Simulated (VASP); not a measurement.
# Fe2CoO4: magnetic orders, part 2 of 3

Is Fe2CoO4 a ferromagnet or an antiferromagnet at this level? The start is a computed cell from the Materials Project.

VASP 6.6.1, plane waves and PAW; the level of theory is named at each step.

Still holding for the runs below: The magnetic state follows from one typed start and may not be the lowest.

So far: The starting structure; Magnetic order, start order ferro.

## (2) Magnetic order, start order ferro (continued)

Level of this step: PBE, DFT+U (Co d 3.5 eV, Fe d 4.5 eV), spin-polarised, from parallel moments; plane waves and PAW (Fe, Co, O) (VASP).

Valence density in the ac plane at fractional y = 0.384, with atoms of O within 0.2 Å of it. It is the smooth field of the valence electrons, not physical close to the nuclei.

Ten even steps from '_' (0.1 e/Å³) to '@' (6.5 e/Å³), each cell a mean:
```
________..----..________..--++--..
________..**%%++..________==@@%%--
..______..==@@@@--________::**@@++
..________..++**--..________::==--
____________......______________..
__________________________________
__________________________________
__________..______________..______
________..----..________..----..__
________..**@@**..______..**@@++..
________..==@@@@--______..++@@%%--
______..__..==**--..______..==**--
____..::..__......__________......
____..::::..______________________
______....________________________
__________________________________
__________________________....____
```
Columns run along a (6.0 Å), rows up along c (6.0 Å). Atoms in or near the plane, at fractional coordinates: O at (0.87, 0.87), O at (0.38, 0.85), O at (0.85, 0.38), O at (0.38, 0.38).

The largest moment at the end is 4.33 μB, and the moments of the cell sum to 26.00 μB.

## (3) Magnetic order, start order antiferro

This step: PBE, DFT+U (Co d 3.5 eV, Fe d 4.5 eV), spin-polarised, from moments of both signs; plane waves and PAW (Fe, Co, O) (VASP 6.6.1).

INCAR reads:

```
SYSTEM = Fe2CoO4
PREC = Normal
ENCUT = 480
EDIFF = 1E-06
NELM = 150
ISMEAR = -1
SIGMA = 0.1
LREAL = .FALSE.
ALGO = Normal
GGA = PE
NBANDS = 71
ISPIN = 2
MAGMOM = 4 4 -4 -4 3 -3 0 0 0 0 0 0 0 0
LDAU = .TRUE.
LDAUTYPE = 2
LDAUL = 2 2 -1
LDAUU = 4.5 3.5 0
LDAUJ = 0 0 0
LDAUPRINT = 1
LASPH = .TRUE.
LMAXMIX = 4
LORBIT = 11
LWAVE = .FALSE.
LCHARG = .TRUE.
KPAR = 4
AMIX = 0.2
BMIX = 1E-04
AMIX_MAG = 0.8
BMIX_MAG = 1E-04
```

POSCAR reads:

```
Fe2CoO4
1.0
    0.0000000000      4.2231880100      4.2231880100
    4.2231880100      0.0000000000      4.2231880100
    4.2231880100      4.2231880100      0.0000000000
Fe Co O
4 2 8
Direct
    0.6250000000      0.6250000000      0.1250000000
    0.6250000000      0.1250000000      0.6250000000
    0.1250000000      0.6250000000      0.6250000000
    0.6250000000      0.6250000000      0.6250000000
    0.2500000000      0.2500000000      0.2500000000
    0.0000000000      0.0000000000      0.0000000000
    0.8657776000      0.8657776000      0.4026672000
    0.8657776000      0.4026672000      0.8657776000
    0.4026672000      0.8657776000      0.8657776000
    0.8657776000      0.8657776000      0.8657776000
    0.3842224000      0.3842224000      0.8473328000
    0.3842224000      0.8473328000      0.3842224000
    0.8473328000      0.3842224000      0.3842224000
    0.3842224000      0.3842224000      0.3842224000
```

KPOINTS reads:

```
Automatic mesh
0
Gamma
6 6 6
0 0 0
```

PAW data sets: Fe, Co and O (PBE family, release 64).

Launch:

```bash
$ mpirun -np 4 vasp_std
```

Log:

```text
[... set-up lines as in an earlier step ...]
 entering main loop
       N       E                     dE             d eps       ncg     rms          rms(c)
DAV:   1     0.116597636501E+04    0.11660E+04   -0.40518E+04  8520   0.153E+03
DAV:   2     0.120533620933E+03   -0.10454E+04   -0.94827E+03  8702   0.417E+02
DAV:   3    -0.996256790879E+02   -0.22016E+03   -0.20406E+03  9468   0.210E+02
DAV:   4    -0.116504466956E+03   -0.16879E+02   -0.16595E+02  9961   0.632E+01
DAV:   5    -0.117116448537E+03   -0.61198E+00   -0.61049E+00 11515   0.125E+01    0.561E+01
DAV:   6    -0.924213566927E+02    0.24695E+02   -0.53611E+01 12985   0.763E+01    0.564E+01
DAV:   7    -0.914076049538E+02    0.10138E+01   -0.26311E+01 14529   0.584E+01    0.529E+01
DAV:   8    -0.928481847081E+02   -0.14406E+01   -0.82795E+00 11741   0.435E+01    0.303E+01
DAV:   9    -0.921969387337E+02    0.65125E+00   -0.22503E+00 11472   0.376E+01    0.223E+01
DAV:  10    -0.926363202814E+02   -0.43938E+00   -0.20265E+00 13872   0.130E+01    0.658E+00
DAV:  11    -0.924903997690E+02    0.14592E+00   -0.94395E-01 11552   0.145E+01    0.110E+00
DAV:  12    -0.925050470127E+02   -0.14647E-01   -0.95710E-02  9943   0.251E+00    0.118E+00
DAV:  13    -0.925116297609E+02   -0.65827E-02   -0.13931E-02  9880   0.101E+00    0.901E-01
DAV:  14    -0.925136080510E+02   -0.19783E-02   -0.26847E-03 11912   0.554E-01    0.592E-01
DAV:  15    -0.925142893819E+02   -0.68133E-03   -0.19832E-03 10089   0.581E-01    0.391E-01
DAV:  16    -0.925147931082E+02   -0.50373E-03   -0.67277E-04 11364   0.250E-01    0.750E-02
DAV:  17    -0.925148106772E+02   -0.17569E-04   -0.27674E-04 10196   0.145E-01    0.160E-01
DAV:  18    -0.925148158762E+02   -0.51990E-05   -0.84500E-05 10172   0.489E-02    0.365E-02
DAV:  19    -0.925148218422E+02   -0.59660E-05   -0.13400E-05  9875   0.293E-02    0.152E-02
DAV:  20    -0.925148228906E+02   -0.10484E-05   -0.40685E-06  8258   0.186E-02    0.137E-02
DAV:  21    -0.925148230855E+02   -0.19491E-06   -0.88619E-07  6308   0.126E-02
   1 F= -.92514823E+02 E0= -.92514697E+02  d E =-.251297E-03  mag=    -0.0000
```

Run time: 2.7 min. Hardware: 4 MPI ranks of Intel Xeon Platinum 8488C (Sapphire Rapids), shared host; peak memory 1.9 GiB; 11 min of CPU time.

Parts of OUTCAR (step 3):

```text
 Found     30 irreducible k-points:

   k-points           NKPTS =     30   k-points in BZ     NKDIM =     30   number of bands    NBANDS=     71

   NELECT =      98.0000    total number of electrons

atom =   1  type =  1  l = 2

 onsite density matrix

spin component  1

  0.9792 -0.0001 -0.0056  0.0001 -0.0000
 -0.0001  0.9801 -0.0017  0.0001  0.0030
 -0.0056 -0.0017  1.0535 -0.0028 -0.0012
  0.0001  0.0001 -0.0028  0.9792 -0.0048
 -0.0000  0.0030 -0.0012 -0.0048  1.0549

spin component  2

  0.0706  0.0015 -0.0050  0.0021  0.0010
  0.0015  0.0635 -0.0039 -0.0015  0.0068
 -0.0050 -0.0039  0.2996 -0.0016  0.0049
  0.0021 -0.0015 -0.0016  0.0706 -0.0048
  0.0010  0.0068  0.0049 -0.0048  0.2939

 occupancies and eigenvectors

  o =  0.0626  v =  0.0000  0.0000  0.0000  0.0000  0.0000  0.2280 -0.9463 -0.0129 -0.2280  0.0223      0.0000  0.0000  0.0000  0.0000  0.0000  0.0000  0.0000  0.0000  0.0000  0.0000
  o =  0.0690  v =  0.0000  0.0000  0.0000  0.0000  0.0000 -0.6692 -0.3216 -0.0159  0.6692  0.0276      0.0000  0.0000  0.0000  0.0000  0.0000  0.0000  0.0000  0.0000  0.0000  0.0000
  o =  0.0726  v =  0.0000  0.0000  0.0000  0.0000  0.0000 -0.7069 -0.0000 -0.0201 -0.7069 -0.0116      0.0000  0.0000  0.0000  0.0000  0.0000  0.0000  0.0000  0.0000  0.0000  0.0000
  o =  0.2915  v =  0.0000  0.0000  0.0000  0.0000  0.0000  0.0154  0.0346 -0.4996 -0.0154  0.8653      0.0000  0.0000  0.0000  0.0000  0.0000  0.0000  0.0000  0.0000  0.0000  0.0000
  o =  0.3025  v =  0.0000  0.0000  0.0000  0.0000  0.0000 -0.0165  0.0000  0.8658 -0.0165  0.4999      0.0000  0.0000  0.0000  0.0000  0.0000  0.0000  0.0000  0.0000  0.0000  0.0000
  o =  0.9787  v = -0.7041 -0.0000 -0.0802 -0.7041 -0.0463  0.0000  0.0000  0.0000  0.0000  0.0000      0.0000  0.0000  0.0000  0.0000  0.0000  0.0000  0.0000  0.0000  0.0000  0.0000
  o =  0.9789  v = -0.6658 -0.3309 -0.0316  0.6658  0.0547  0.0000  0.0000  0.0000  0.0000  0.0000      0.0000  0.0000  0.0000  0.0000  0.0000  0.0000  0.0000  0.0000  0.0000  0.0000
  o =  0.9800  v =  0.2355 -0.9426 -0.0132 -0.2355  0.0228  0.0000  0.0000  0.0000  0.0000  0.0000      0.0000  0.0000  0.0000  0.0000  0.0000  0.0000  0.0000  0.0000  0.0000  0.0000
  o =  1.0534  v = -0.0655 -0.0000  0.8623 -0.0655  0.4978  0.0000  0.0000  0.0000  0.0000  0.0000      0.0000  0.0000  0.0000  0.0000  0.0000  0.0000  0.0000  0.0000  0.0000  0.0000
  o =  1.0560  v =  0.0359  0.0458 -0.4988 -0.0359  0.8640  0.0000  0.0000  0.0000  0.0000  0.0000      0.0000  0.0000  0.0000  0.0000  0.0000  0.0000  0.0000  0.0000  0.0000  0.0000

atom =   2  type =  1  l = 2

 onsite density matrix

spin component  1

  0.9792  0.0001  0.0056  0.0001  0.0000
  0.0001  0.9801 -0.0017 -0.0001  0.0030
  0.0056 -0.0017  1.0535  0.0028 -0.0012
  0.0001 -0.0001  0.0028  0.9792  0.0048
  0.0000  0.0030 -0.0012  0.0048  1.0549

spin component  2

  0.0706 -0.0015  0.0050  0.0021 -0.0010
 -0.0015  0.0635 -0.0039  0.0015  0.0068
  0.0050 -0.0039  0.2996  0.0016  0.0049
  0.0021  0.0015  0.0016  0.0706  0.0048
 -0.0010  0.0068  0.0049  0.0048  0.2939

 occupancies and eigenvectors

  o =  0.0626  v =  0.0000  0.0000  0.0000  0.0000  0.0000 -0.2280 -0.9463 -0.0129  0.2280  0.0223      0.0000  0.0000  0.0000  0.0000  0.0000  0.0000  0.0000  0.0000  0.0000  0.0000
  o =  0.0690  v =  0.0000  0.0000  0.0000  0.0000  0.0000  0.6692 -0.3216 -0.0159 -0.6692  0.0276      0.0000  0.0000  0.0000  0.0000  0.0000  0.0000  0.0000  0.0000  0.0000  0.0000
  o =  0.0726  v =  0.0000  0.0000  0.0000  0.0000  0.0000  0.7069  0.0000 -0.0201  0.7069 -0.0116      0.0000  0.0000  0.0000  0.0000  0.0000  0.0000  0.0000  0.0000  0.0000  0.0000
  o =  0.2915  v =  0.0000  0.0000  0.0000  0.0000  0.0000 -0.0154  0.0346 -0.4996  0.0154  0.8653      0.0000  0.0000  0.0000  0.0000  0.0000  0.0000  0.0000  0.0000  0.0000  0.0000
  o =  0.3025  v =  0.0000  0.0000  0.0000  0.0000  0.0000  0.0165  0.0000  0.8658  0.0165  0.4999      0.0000  0.0000  0.0000  0.0000  0.0000  0.0000  0.0000  0.0000  0.0000  0.0000
  o =  0.9787  v = -0.7041 -0.0000  0.0802 -0.7041  0.0463  0.0000  0.0000  0.0000  0.0000  0.0000      0.0000  0.0000  0.0000  0.0000  0.0000  0.0000  0.0000  0.0000  0.0000  0.0000
  o =  0.9789  v =  0.6658 -0.3309 -0.0316 -0.6658  0.0547  0.0000  0.0000  0.0000  0.0000  0.0000      0.0000  0.0000  0.0000  0.0000  0.0000  0.0000  0.0000  0.0000  0.0000  0.0000
  o =  0.9800  v =  0.2355  0.9426  0.0132 -0.2355 -0.0228  0.0000  0.0000  0.0000  0.0000  0.0000      0.0000  0.0000  0.0000  0.0000  0.0000  0.0000  0.0000  0.0000  0.0000  0.0000
  o =  1.0534  v = -0.0655 -0.0000 -0.8623 -0.0655 -0.4978  0.0000  0.0000  0.0000  0.0000  0.0000      0.0000  0.0000  0.0000  0.0000  0.0000  0.0000  0.0000  0.0000  0.0000  0.0000
  o =  1.0560  v =  0.0359 -0.0458  0.4988 -0.0359 -0.8640  0.0000  0.0000  0.0000  0.0000  0.0000      0.0000  0.0000  0.0000  0.0000  0.0000  0.0000  0.0000  0.0000  0.0000  0.0000

atom =   3  type =  1  l = 2

 onsite density matrix

spin component  1

  0.0706  0.0015  0.0050 -0.0021 -0.0010
  0.0015  0.0635  0.0039  0.0015 -0.0068
  0.0050  0.0039  0.2996 -0.0016  0.0049
 -0.0021  0.0015 -0.0016  0.0706 -0.0048
 -0.0010 -0.0068  0.0049 -0.0048  0.2939

spin component  2

  0.9792 -0.0001  0.0056 -0.0001  0.0000
 -0.0001  0.9801  0.0017 -0.0001 -0.0030
  0.0056  0.0017  1.0535 -0.0028 -0.0012
[...]
o =  0.9671  v =  0.0000  0.0000  0.0000  0.0000  0.0000  0.0000  0.1011 -0.4974  0.0000  0.8616      0.0000  0.0000  0.0000  0.0000  0.0000  0.0000  0.0000  0.0000  0.0000  0.0000
  o =  0.9673  v =  0.0000  0.0000  0.0000  0.0000  0.0000  0.0000 -0.0000 -0.8660 -0.0000 -0.5000      0.0000  0.0000  0.0000  0.0000  0.0000  0.0000  0.0000  0.0000  0.0000  0.0000
  o =  0.9846  v =  0.0000  0.0000  0.0000  0.0000  0.0000 -0.7071  0.0000  0.0000 -0.7071  0.0000      0.0000  0.0000  0.0000  0.0000  0.0000  0.0000  0.0000  0.0000  0.0000  0.0000
  o =  0.9862  v =  0.0000  0.0000  0.0000  0.0000  0.0000  0.0000  0.9949  0.0506  0.0000 -0.0876      0.0000  0.0000  0.0000  0.0000  0.0000  0.0000  0.0000  0.0000  0.0000  0.0000
  o =  0.9872  v =  0.0000  0.0000  0.0000  0.0000  0.0000 -0.7071  0.0000 -0.0000  0.7071 -0.0000      0.0000  0.0000  0.0000  0.0000  0.0000  0.0000  0.0000  0.0000  0.0000  0.0000

 E-fermi :   4.8409

 spin component 1
 k-point     1 :       0.0000    0.0000    0.0000
  band No.  band energies     occupation
    ...
     45       3.0855      1.00000
     46       3.5411      1.00000
     47       3.6557      0.99999
     48       3.6991      0.99999
     49       3.8612      0.99994
     50       5.6888      0.00021
     51       6.0502      0.00001
     52       6.0881      0.00000
     53       6.2574      0.00000
     54       6.3613      0.00000
    ...

 k-point     2 :       0.1667    0.0000    0.0000
  band No.  band energies     occupation
    ...
     45       3.1601      1.00000
     46       3.3393      1.00000
     47       3.5564      1.00000
     48       3.7199      0.99999
     49       3.7918      0.99997
     50       5.7979      0.00007
     51       6.0594      0.00001
     52       6.1094      0.00000
     53       6.2408      0.00000
     54       6.3435      0.00000
    ...

 k-point     3 :       0.3333    0.0000    0.0000
  band No.  band energies     occupation
    ...
     45       3.3060      1.00000
     46       3.3366      1.00000
     47       3.3675      1.00000
     48       3.6358      0.99999
     49       3.7150      0.99999
     50       6.0204      0.00001
     51       6.0982      0.00000
     52       6.1615      0.00000
     53       6.2167      0.00000
     54       6.2965      0.00000
    ...

 k-point     4 :       0.5000    0.0000    0.0000
  band No.  band energies     occupation
    ...
     45       3.2244      1.00000
     46       3.4093      1.00000
     47       3.4106      1.00000
     48       3.5150      1.00000
     49       3.7088      0.99999
     50       6.0669      0.00000
     51       6.1944      0.00000
     52       6.2026      0.00000
     53       6.2573      0.00000
     54       6.2806      0.00000
    ...

  Total        2.3942882      2.0608329      2.0608329      0.0000000     -0.0000000      0.0000000
  in kB       25.4645357     21.9180604     21.9180604      0.0000000     -0.0000000      0.0000000
  external PRESSURE =      23.1002188 kB  Pullay stress =       0.0000000 kB

 POSITION                                       TOTAL-FORCE (eV/Angst)
 -----------------------------------------------------------------------------------
      3.16739      3.16739      5.27899        -0.148590     -0.118319      0.118319
      3.16739      5.27899      3.16739        -0.148590      0.118319     -0.118319
      5.27899      3.16739      3.16739        -0.148590      0.118319      0.118319
      5.27899      5.27899      5.27899        -0.148590     -0.118319     -0.118319
      2.11159      2.11159      2.11159        -0.120573      0.000000     -0.000000
      0.00000      0.00000      0.00000        -0.120573      0.000000     -0.000000
      5.35688      5.35688      7.31268         0.339240      0.206712     -0.206712
      5.35688      7.31268      5.35688         0.339240     -0.206712      0.206712
      7.31268      5.35688      5.35688        -0.130363      0.238531      0.238531
      7.31268      7.31268      7.31268        -0.130363     -0.238531     -0.238531
      5.20109      5.20109      3.24529        -0.130363     -0.238531      0.238531
      5.20109      3.24529      5.20109        -0.130363      0.238531     -0.238531
      3.24529      5.20109      5.20109         0.339240     -0.206712     -0.206712
      3.24529      3.24529      3.24529         0.339240      0.206712      0.206712
 -----------------------------------------------------------------------------------
    total drift:                               -0.001114      0.000000      0.000002

  FREE ENERGIE OF THE ION-ELECTRON SYSTEM (eV)
  ---------------------------------------------------
  free  energy   TOTEN  =       -92.5148230855 eV

  energy  without entropy=      -92.5145717886  energy(sigma->0) =      -92.51469744

 total charge
# of ion       s       p       d       tot
------------------------------------------
    1        0.378   0.542   5.819   6.739
    2        0.378   0.542   5.819   6.739
    3        0.378   0.542   5.819   6.739
    4        0.378   0.542   5.819   6.739
    5        0.341   0.420   7.130   7.891
    6        0.341   0.420   7.130   7.891
    7        1.561   3.480   0.000   5.042
    8        1.561   3.480   0.000   5.042
    9        1.562   3.477   0.000   5.039
   10        1.562   3.477   0.000   5.039
   11        1.562   3.477   0.000   5.039
   12        1.562   3.477   0.000   5.039
   13        1.561   3.480   0.000   5.042
   14        1.561   3.480   0.000   5.042
--------------------------------------------------
tot         14.690  30.833  37.535  83.059

 magnetization (x)
# of ion       s       p       d       tot
------------------------------------------
    1        0.017   0.021   4.242   4.280
    2        0.017   0.021   4.242   4.280
    3       -0.017  -0.021  -4.242  -4.280
    4       -0.017  -0.021  -4.242  -4.280
    5        0.016   0.042   2.628   2.686
    6       -0.016  -0.042  -2.628  -2.686
    7       -0.009  -0.111   0.000  -0.120
    8       -0.009  -0.111   0.000  -0.120
    9        0.001   0.052   0.000   0.053
   10        0.001   0.052   0.000   0.053
   11       -0.001  -0.052   0.000  -0.053
   12       -0.001  -0.052   0.000  -0.053
   13        0.009   0.111   0.000   0.120
   14        0.009   0.111   0.000   0.120
--------------------------------------------------
tot          0.000   0.000   0.000   0.000

[... 7 parts as in an earlier step ...]

[... 10 further parts left out ...]
```

Numbers from this step:

```yaml
electronic_cycles: 21
free_energy_toten: -92.5148 eV
energy_at_zero_smearing: -92.5147 eV
fermi_energy: 4.841 eV
gap_on_the_k_mesh: 1.581 eV
least_direct_gap_on_the_k_mesh: 1.591 eV
```

Spin moment in the PAW sphere by atom:

```tsv
atom	spin moment in the PAW sphere (μB)
Fe1	4.28
Fe2	4.28
Fe3	-4.28
Fe4	-4.28
Co5	2.69
Co6	-2.69
O7	-0.12
O8	-0.12
O9	0.05
O10	0.05
O11	-0.05
O12	-0.05
O13	0.12
O14	0.12
```

Force by atom:

```tsv
atom	x (eV/Å)	y (eV/Å)	z (eV/Å)	size
Fe1	-0.149	-0.118	0.118	0.224
Fe2	-0.149	0.118	-0.118	0.224
Fe3	-0.149	0.118	0.118	0.224
Fe4	-0.149	-0.118	-0.118	0.224
Co5	-0.121	0.000	0.000	0.121
Co6	-0.121	0.000	0.000	0.121
O7	0.339	0.207	-0.207	0.448
O8	0.339	-0.207	0.207	0.448
O9	-0.130	0.239	0.239	0.362
O10	-0.130	-0.239	-0.239	0.362
O11	-0.130	-0.239	0.239	0.362
O12	-0.130	0.239	-0.239	0.362
O13	0.339	-0.207	-0.207	0.448
O14	0.339	0.207	0.207	0.448
```

Spin density in the ac plane at fractional y = 0.384, with atoms of O within 0.2 Å of it.

Ten even steps from '0' (-2.01 × 1e-1 e/Å³) to '9' (7.17 × 1e-1 e/Å³), each cell a mean:
```
22222222222211111
22221111122221001
12222111122221000
22112212122112111
22111222222112222
22211222222111222
22222222222222222
22222222222222222
22222222222222222
22222233222223332
22222244322223442
22333233322222332
23696322222222222
22499322222222222
22246322222222222
22223222222222222
22222222222222222
```
Columns run along a (6.0 Å), rows up along c (6.0 Å). Atoms in or near the plane, at fractional coordinates: O at (0.87, 0.87), O at (0.38, 0.85), O at (0.85, 0.38), O at (0.38, 0.38).

Valence density in the ac plane at fractional y = 0.384, with atoms of O within 0.2 Å of it. It is the smooth field of the valence electrons, not physical close to the nuclei.

Ten even steps from '_' (0.1 e/Å³) to '@' (6.5 e/Å³), each cell a mean:
```
________..----..________..--++--..
________..**%%++..________==@@%%--
..______..==@@@@--________::**@@++
..________..++**--..________::==--
____________......______________..
__________________________________
__________________________________
__________..______________..______
________..----..________..----..__
________..**@@**..______..**@@++..
________..==@@@@--______..++@@%%--
______..__..==**--..______..==**--
____..::..__......__________......
____..::::..______________________
______....________________________
__________________________________
__________________________....____
```
Columns run along a (6.0 Å), rows up along c (6.0 Å). Atoms in or near the plane, at fractional coordinates: O at (0.87, 0.87), O at (0.38, 0.85), O at (0.85, 0.38), O at (0.38, 0.38).

The largest moment at the end is 4.28 μB, and the moments of the cell sum to 0.00 μB.

[end of part 2 of 3]

[Lines on the potential files, build, host, timing and source positions are cut from VASP's logs without a mark.]

[Logs are printed without paths, hosts, clocks, repeated set-up lines and the standing remarks that a program may print on its own settings, such as how far it seeks lower states.]

[Hosts, paths, dates, database ids (printed as entryN), source tags and the programs' standing remarks are cut or masked in the printed files.]

[Runs that stopped without an error message from VASP are left out.]

[In band tables of VASP the shares of atoms and orbitals are scaled to a sum of 1 inside the atoms' spheres.]
